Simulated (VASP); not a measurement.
# ZrGeS (P4/nmm) in VASP: a series of runs, part 2 of 2

VASP 6.6.1. Earlier steps stand in the parts before.

## 3. Single point, PBEsol

This run uses another cell than the first one, of 18.28 Å³/atom, 1.020 times its volume.

INCAR

```
SYSTEM = ZrGeS
PREC     = Accurate       ! precision mode
ENCUT    = 520            ! plane-wave cutoff, eV
EDIFF    = 1E-6           ! SCF threshold, eV
ISMEAR   = -1             ! smearing method
SIGMA    = 0.1            ! smearing width, eV
LREAL    = .False.        ! projectors in reciprocal space
LASPH    = .True.         ! aspherical terms in the spheres
NELM     = 100            ! most SCF steps
ALGO     = Normal         ! electronic algorithm
ISIF     = 2              ! what is computed and relaxed
LWAVE    = .False.        ! write WAVECAR
LCHARG   = .True.         ! write CHGCAR
GGA      = PS             ! functional
LELF     = .True.         ! ELF
LVHAR    = .True.       
NBANDS   = 41             ! bands
```

KPOINTS

```
Automatic mesh
0
Gamma
  6 6 3
  0 0 0
```

POSCAR

```
ZrGeS
1.0
    3.6737159983      0.0000000000      0.0000000000
    0.0000000000      3.6737159983      0.0000000000
    0.0000000000      0.0000000000      8.1245252592
Zr Ge S
2 2 2
Direct
    0.0000000000      0.5000000000      0.2760000000
    0.5000000000      0.0000000000      0.7240000000
    0.0000000000      0.0000000000      0.0000000000
    0.5000000000      0.5000000000      0.0000000000
    0.0000000000      0.5000000000      0.6220000000
    0.5000000000      0.0000000000      0.3780000000
```

Potentials or basis: VASP PAW PBE potentials, release 64 (Zr_sv, Ge_d, S).

Run with:

```bash
$ cat potpaw_PBE.64/Zr_sv/POTCAR potpaw_PBE.64/Ge_d/POTCAR potpaw_PBE.64/S/POTCAR > POTCAR
$ mpirun -np 1 vasp_std > vasp.out
```

OUTCAR:

```text
SYSTEM = ZrGeS
   PREC = Accurate
   ENCUT = 520
   EDIFF = 1E-6
   ISMEAR = -1
   LREAL = .False.
   LASPH = .True.
   NELM = 100
   ISIF = 2
   GGA = PS

 ion  position               nearest neighbor table
   1  0.000  0.500  0.276-   6 2.73   6 2.73   6 2.73   6 2.73   5 2.81   3 2.90   4 2.90   4 2.90
                             3 2.90
   2  0.500  0.000  0.724-   5 2.73   5 2.73   5 2.73   5 2.73   6 2.81   3 2.90   3 2.90   4 2.90
                             4 2.90
   3  0.000  0.000  0.000-   4 2.60   4 2.60   4 2.60   4 2.60   2 2.90   2 2.90   1 2.90   1 2.90

   4  0.500  0.500  0.000-   3 2.60   3 2.60   3 2.60   3 2.60   2 2.90   1 2.90   1 2.90   2 2.90

   5  0.000  0.500  0.622-   2 2.73   2 2.73   2 2.73   2 2.73   1 2.81
   6  0.500  0.000  0.378-   1 2.73   1 2.73   1 2.73   1 2.73   2 2.81

  LATTYP: Found a simple tetragonal cell.
 ALAT       =     3.6737159983
 C/A-ratio  =     2.2115278543

  Lattice vectors:

 A1 = (   3.6737159983,   0.0000000000,   0.0000000000)
 A2 = (   0.0000000000,   3.6737159983,   0.0000000000)
 A3 = (   0.0000000000,   0.0000000000,   8.1245252592)

Analysis of symmetry for initial positions (statically):
=====================================================================
 Subroutine PRICEL returns:
 Original cell was already a primitive cell.

 Routine SETGRP: Setting up the symmetry group for a
 simple tetragonal supercell.

 Subroutine GETGRP returns: Found 16 space group operations
 (whereof  8 operations were pure point group operations)
 out of a pool of 16 trial point group operations.

The static configuration has the point symmetry D_2d.
 The point group associated with its full space group is D_4h.

Analysis of symmetry for dynamics (positions and initial velocities):
=====================================================================
 Subroutine PRICEL returns:
 Original cell was already a primitive cell.

 Routine SETGRP: Setting up the symmetry group for a
 simple tetragonal supercell.

 Subroutine GETGRP returns: Found 16 space group operations
 (whereof  8 operations were pure point group operations)
 out of a pool of 16 trial point group operations.

The dynamic configuration has the point symmetry D_2d.
 The point group associated with its full space group is D_4h.

 Subroutine INISYM returns: Found 16 space group operations
 (whereof  8 operations are pure point group operations),
 and found     1 'primitive' translations

----------------------------------------------------------------------------------------

                                     Primitive cell

  volume of cell :     109.6501

  direct lattice vectors                    reciprocal lattice vectors
     3.673715998  0.000000000  0.000000000     0.272203948  0.000000000  0.000000000
     0.000000000  3.673715998  0.000000000     0.000000000  0.272203948  0.000000000
     0.000000000  0.000000000  8.124525259     0.000000000  0.000000000  0.123084115

  length of vectors
     3.673715998  3.673715998  8.124525259     0.272203948  0.272203948  0.123084115

  position of ions in fractional coordinates (direct lattice)
     0.000000000  0.500000000  0.276000000
     0.500000000  0.000000000  0.724000000
     0.000000000  0.000000000  0.000000000
[... 41 lines left out ...]
  0.000000  0.000000  0.000000      1.000000
  0.166667  0.000000  0.000000      4.000000
  0.333333  0.000000  0.000000      4.000000
  0.500000  0.000000  0.000000      2.000000
  0.166667  0.166667  0.000000      4.000000
  0.333333  0.166667  0.000000      8.000000
[... 12 lines left out ...]
  0.500000  0.333333  0.333333      8.000000
  0.500000  0.500000  0.333333      2.000000
   k-points           NKPTS =     20   k-points in BZ     NKDIM =     20   number of bands    NBANDS=     41
   number of dos      NEDOS =    301   number of ions     NIONS =      6
   total plane-waves  NPLWV =  47040
   dimension x,y,z NGX =    28 NGY =   28 NGZ =   60
   dimension x,y,z NGXF=    56 NGYF=   56 NGZF=  120
   ions per type =               2   2   2
   NGX,Y,Z   is equivalent  to a cutoff of  12.67, 12.67, 12.28 a.u.
   NGXF,Y,Z  is equivalent  to a cutoff of  25.34, 25.34, 24.55 a.u.
 SYSTEM =  ZrGeS
   PREC   = accura    normal or accurate (medium, high low for compatibility)
   ISTART =      0    job   : 0-new  1-cont  2-samecut
   ICHARG =      2    charge: 1-file 2-atom 10-const
   ISPIN  =      1    spin polarized calculation?
   LNONCOLLINEAR =      F non collinear calculations
   LSORBIT =      F    spin-orbit coupling
   LASPH  =      T    aspherical Exc in radial PAW
   ENCUT  =  520.0 eV  38.22 Ry    6.18 a.u.   6.83  6.83 15.11*2*pi/ulx,y,z
   NELM   =    100;   NELMIN=  2; NELMDL= -5     # of ELM steps
   EDIFF  = 0.1E-05   stopping-criterion for ELM
   LREAL  =      F    real-space projection
   EDIFFG = 0.1E-04   stopping-criterion for IOM
   NSW    =      0    number of steps for IOM
   IBRION =     -1    ionic relax: 0-MD 1-quasi-New 2-CG
   NFREE  =      0    steps in history (QN), initial steepest desc. (CG)
   ISIF   =      2    stress and relaxation
   ISYM   =      2    0-nonsym 1-usesym 2-fastsym
   POTIM  = 0.5000    time-step for ionic-motion
   TEBEG  =    0.0;   TEEND  =   0.0 temperature during run
   PSTRESS=    0.0 pullay stress
   NELECT =      64.0000    total number of electrons
   NUPDOWN=      -1.0000    fix difference up-down
   EMIN   =  10.00;   EMAX   =-10.00  energy-range for DOS
   EFERMI =   0.00;   METHOD = LEGACY
   ISMEAR =    -1;   SIGMA  =   0.10  broadening in eV -4-tet -1-fermi 0-gaus
   EFERMI_NEDOS =   21; number of points for ismear=-14 and -15
   IALGO  =     38    algorithm
   IMIX   =      4    mixing-type and parameters
     AMIX     =   0.40;   BMIX     =  1.00
     AMIX_MAG =   1.60;   BMIX_MAG =  1.00
  volume/ion in A,a.u.               =      18.28       123.33
  Fermi-wavevector in a.u.,A,eV,Ry     =   1.368144  2.585417 25.467626  1.871818
  Thomas-Fermi vector in A             =   2.494134
   LORBIT       =      0    0 simple, 1 ext, 2 COOP (PROOUT), +10 PAW based schemes
   GGA     = PS    functional components
   LHFCALC =     F    Hartree Fock is set to
   AEXX    =    0.0000 exact exchange contribution
   IVDW    =     0    specifies the selected vdW correction
   LEPSILON=     F    determine dielectric tensor
   LRPA    =     F    only Hartree local field effects (RPA)
 non-spin polarized calculation
  energy-cutoff  :      520.00
  volume of cell :      109.65
 maximum number of plane-waves:      2968
 NGX is ok and might be reduce to    28
   NGX = 13   NGY = 13   NGZ = 31

 number of electron      64.0000016 magnetization

 Free energy of the ion-electron system (eV)
  ---------------------------------------------------
  ext. energy  EPLUGINS =         0.00000000
  ---------------------------------------------------
  free energy    TOTEN  =       -44.32175941 eV

  energy without entropy =      -44.29280112  energy(sigma->0) =      -44.30728026

 E-fermi :   8.7803     XC(G=0): -11.4604

 val. band max:        8.7123741395   @ k =   0.0000   0.0000   0.3333
 cond. band min:       9.0158043334   @ k =   0.1667   0.1667   0.3333
 fundamental gap:      0.3034301939
 Fermi energy:         8.7803047157

 k-point     1 :       0.0000    0.0000    0.0000
  band No.  band energies     occupation
      1     -40.9249      2.00000
      2     -40.9234      2.00000
      3     -19.0165      2.00000
      4     -18.9706      2.00000
      5     -18.9258      2.00000
      6     -18.9258      2.00000
[... 869 lines left out ...]
     40      11.9843      0.00000
     41      13.0637      0.00000

------------------------ aborting loop because EDIFF is reached ----------------------------------------

  FORCE on cell =-STRESS in cart. coord.  units (eV):
  Direction    XX          YY          ZZ          XY          YZ          ZX
  --------------------------------------------------------------------------------------
  -------------------------------------------------------------------------------------
  Total       -4.4347018     -4.4347018     -4.2561271      0.0000000      0.0000000      0.0000000
  in kB      -64.7986340    -64.7986340    -62.1893502      0.0000000      0.0000000      0.0000000
  external PRESSURE =     -63.9288727 kB  Pullay stress =       0.0000000 kB

 VOLUME and BASIS-vectors are now :
 -----------------------------------------------------------------------------
  energy-cutoff  :      520.00
  volume of cell :      109.65
      direct lattice vectors                 reciprocal lattice vectors
     3.673715998  0.000000000  0.000000000     0.272203948  0.000000000  0.000000000
     0.000000000  3.673715998  0.000000000     0.000000000  0.272203948  0.000000000
     0.000000000  0.000000000  8.124525259     0.000000000  0.000000000  0.123084115

 POSITION                                       TOTAL-FORCE (eV/Angst)
 -----------------------------------------------------------------------------------
      0.00000      1.83686      2.24237         0.000000      0.000000     -0.023623
      1.83686      0.00000      5.88216        -0.000000      0.000000      0.023623
      0.00000      0.00000      0.00000         0.000000      0.000000      0.000000
      1.83686      1.83686      0.00000         0.000000     -0.000000      0.000000
      0.00000      1.83686      5.05345         0.000000     -0.000000     -0.040559
      1.83686      0.00000      3.07107         0.000000     -0.000000      0.040559
 -----------------------------------------------------------------------------------
    total drift:                                0.000000      0.000000      0.000000

  FREE ENERGIE OF THE ION-ELECTRON SYSTEM (eV)
  ---------------------------------------------------
  free  energy   TOTEN  =       -44.3217594136 eV

  energy  without entropy=      -44.2928011160  energy(sigma->0) =      -44.30728026
```

Wall time 40 s (1 thread of Intel Xeon 6975P-C (Granite Rapids), shared host); peak memory 0.24 GiB.

Results:

| Property | Result |
| --- | --- |
| Free energy | -44.3218 eV |
| Pressure | -6.4 GPa |
| Largest force | 0.041 eV/Å |
| Band gap on the k mesh | none (metal or under the smearing width) |

Forces in eV/Å, atoms in the order of the input:
```
Zr   0.000  0.000 -0.024
Zr   0.000  0.000  0.024
Ge   0.000  0.000  0.000
Ge   0.000  0.000  0.000
S    0.000  0.000 -0.041
S    0.000  0.000  0.041
```

Stress tensor (GPa, compression positive):
```
-6.48  0.00  0.00
 0.00 -6.48  0.00
 0.00  0.00 -6.22
```

Caveat: the PAW data sets were made with another functional, which shifts forces and pressure a little.

## 4. Single point, PBEsol

This run uses another cell than the first one, of 18.63 Å³/atom, 1.039 times its volume.

INCAR

```
SYSTEM = ZrGeS
ALGO = Normal
EDIFF = 1E-6
ENCUT = 520
GGA = PS
ISIF = 2
ISMEAR = -1
LASPH = .True.
LCHARG = .True.
LELF = .True.
LREAL = .False.
LVHAR = .True.
LWAVE = .False.
NBANDS = 41
NELM = 60
PREC = Accurate
SIGMA = 0.1
```

KPOINTS

```
k-points
0
Gamma
  6 6 3
  0 0 0
```

POSCAR, as its differences from that of step 3:

```diff
@@ -2,5 +2,5 @@
 1.0
-    3.6737159983      0.0000000000      0.0000000000
-    0.0000000000      3.6737159983      0.0000000000
-    0.0000000000      0.0000000000      8.1245252592
+    3.6971160941      0.0000000000      0.0000000000
+    0.0000000000      3.6971160941      0.0000000000
+    0.0000000000      0.0000000000      8.1762752230
 Zr Ge S
```

Run with:

```bash
$ cat potpaw_PBE.64/Zr_sv/POTCAR potpaw_PBE.64/Ge_d/POTCAR potpaw_PBE.64/S/POTCAR > POTCAR
$ mpirun -np 1 vasp_std > vasp.out
```

Wall time 41 s (1 thread of Intel Xeon 6975P-C (Granite Rapids), shared host); peak memory 0.25 GiB.

The run converged. Its results:

* Free energy: -44.2256 eV
* Pressure: -8.3 GPa
* Largest force: 0.048 eV/Å
* Band gap on the k mesh: none (metal or under the smearing width)

Forces on the atoms (eV/Å):
```
Zr   0.000  0.000 -0.048
Zr   0.000  0.000  0.048
Ge   0.000  0.000  0.000
Ge   0.000  0.000  0.000
S    0.000  0.000 -0.027
S    0.000  0.000  0.027
```

Stress tensor (GPa, compression positive):
```
-8.38  0.00  0.00
 0.00 -8.38  0.00
 0.00  0.00 -8.08
```

Levels at points of the mesh, in eV from the Fermi level:
| k point | band 29 | band 30 | band 31 | band 32 | band 33 | band 34 | band 35 | band 36 |
| --- | --- | --- | --- | --- | --- | --- | --- | --- |
| (0.00, 0.00, 0.00) | -2.17 | -2.17 | -2.06 | -1.09 | -0.44 | 0.64 | 0.94 | 1.14 |
| (0.50, 0.00, 0.00) | -1.60 | -1.60 | -0.40 | -0.40 | 0.68 | 0.68 | 1.74 | 1.74 |
| (0.50, 0.50, 0.00) | -3.64 | -3.64 | -2.12 | -2.12 | 2.37 | 2.37 | 2.63 | 2.63 |

Caveat: the PAW data sets were made with another functional, which shifts forces and pressure a little.

## 5. Overview

```csv
cell,gap on the mesh (eV),pressure (GPa),largest force (eV/Å)
"P4/nmm, 17.92 Å³/atom",none,-4.3,0.05
"P4/nmm, 18.28 Å³/atom",none,-6.4,0.04
"P4/nmm, 18.63 Å³/atom",none,-8.3,0.05
```

Alike in all rows: task single point; level PBEsol; potentials or basis VASP PAW PBE potentials, release 64 (Zr_sv, Ge_d, S); no spin polarisation; k mesh 6 × 6 × 3; cutoff (eV) 520; smearing fermi-dirac 0.1 eV.

Every run on the cell as given and a fine mesh finds a metal.

Caveats: the PAW data sets were made with another functional, which shifts forces and pressure a little.

Absolute energies hang on the potentials; compare differences alone.
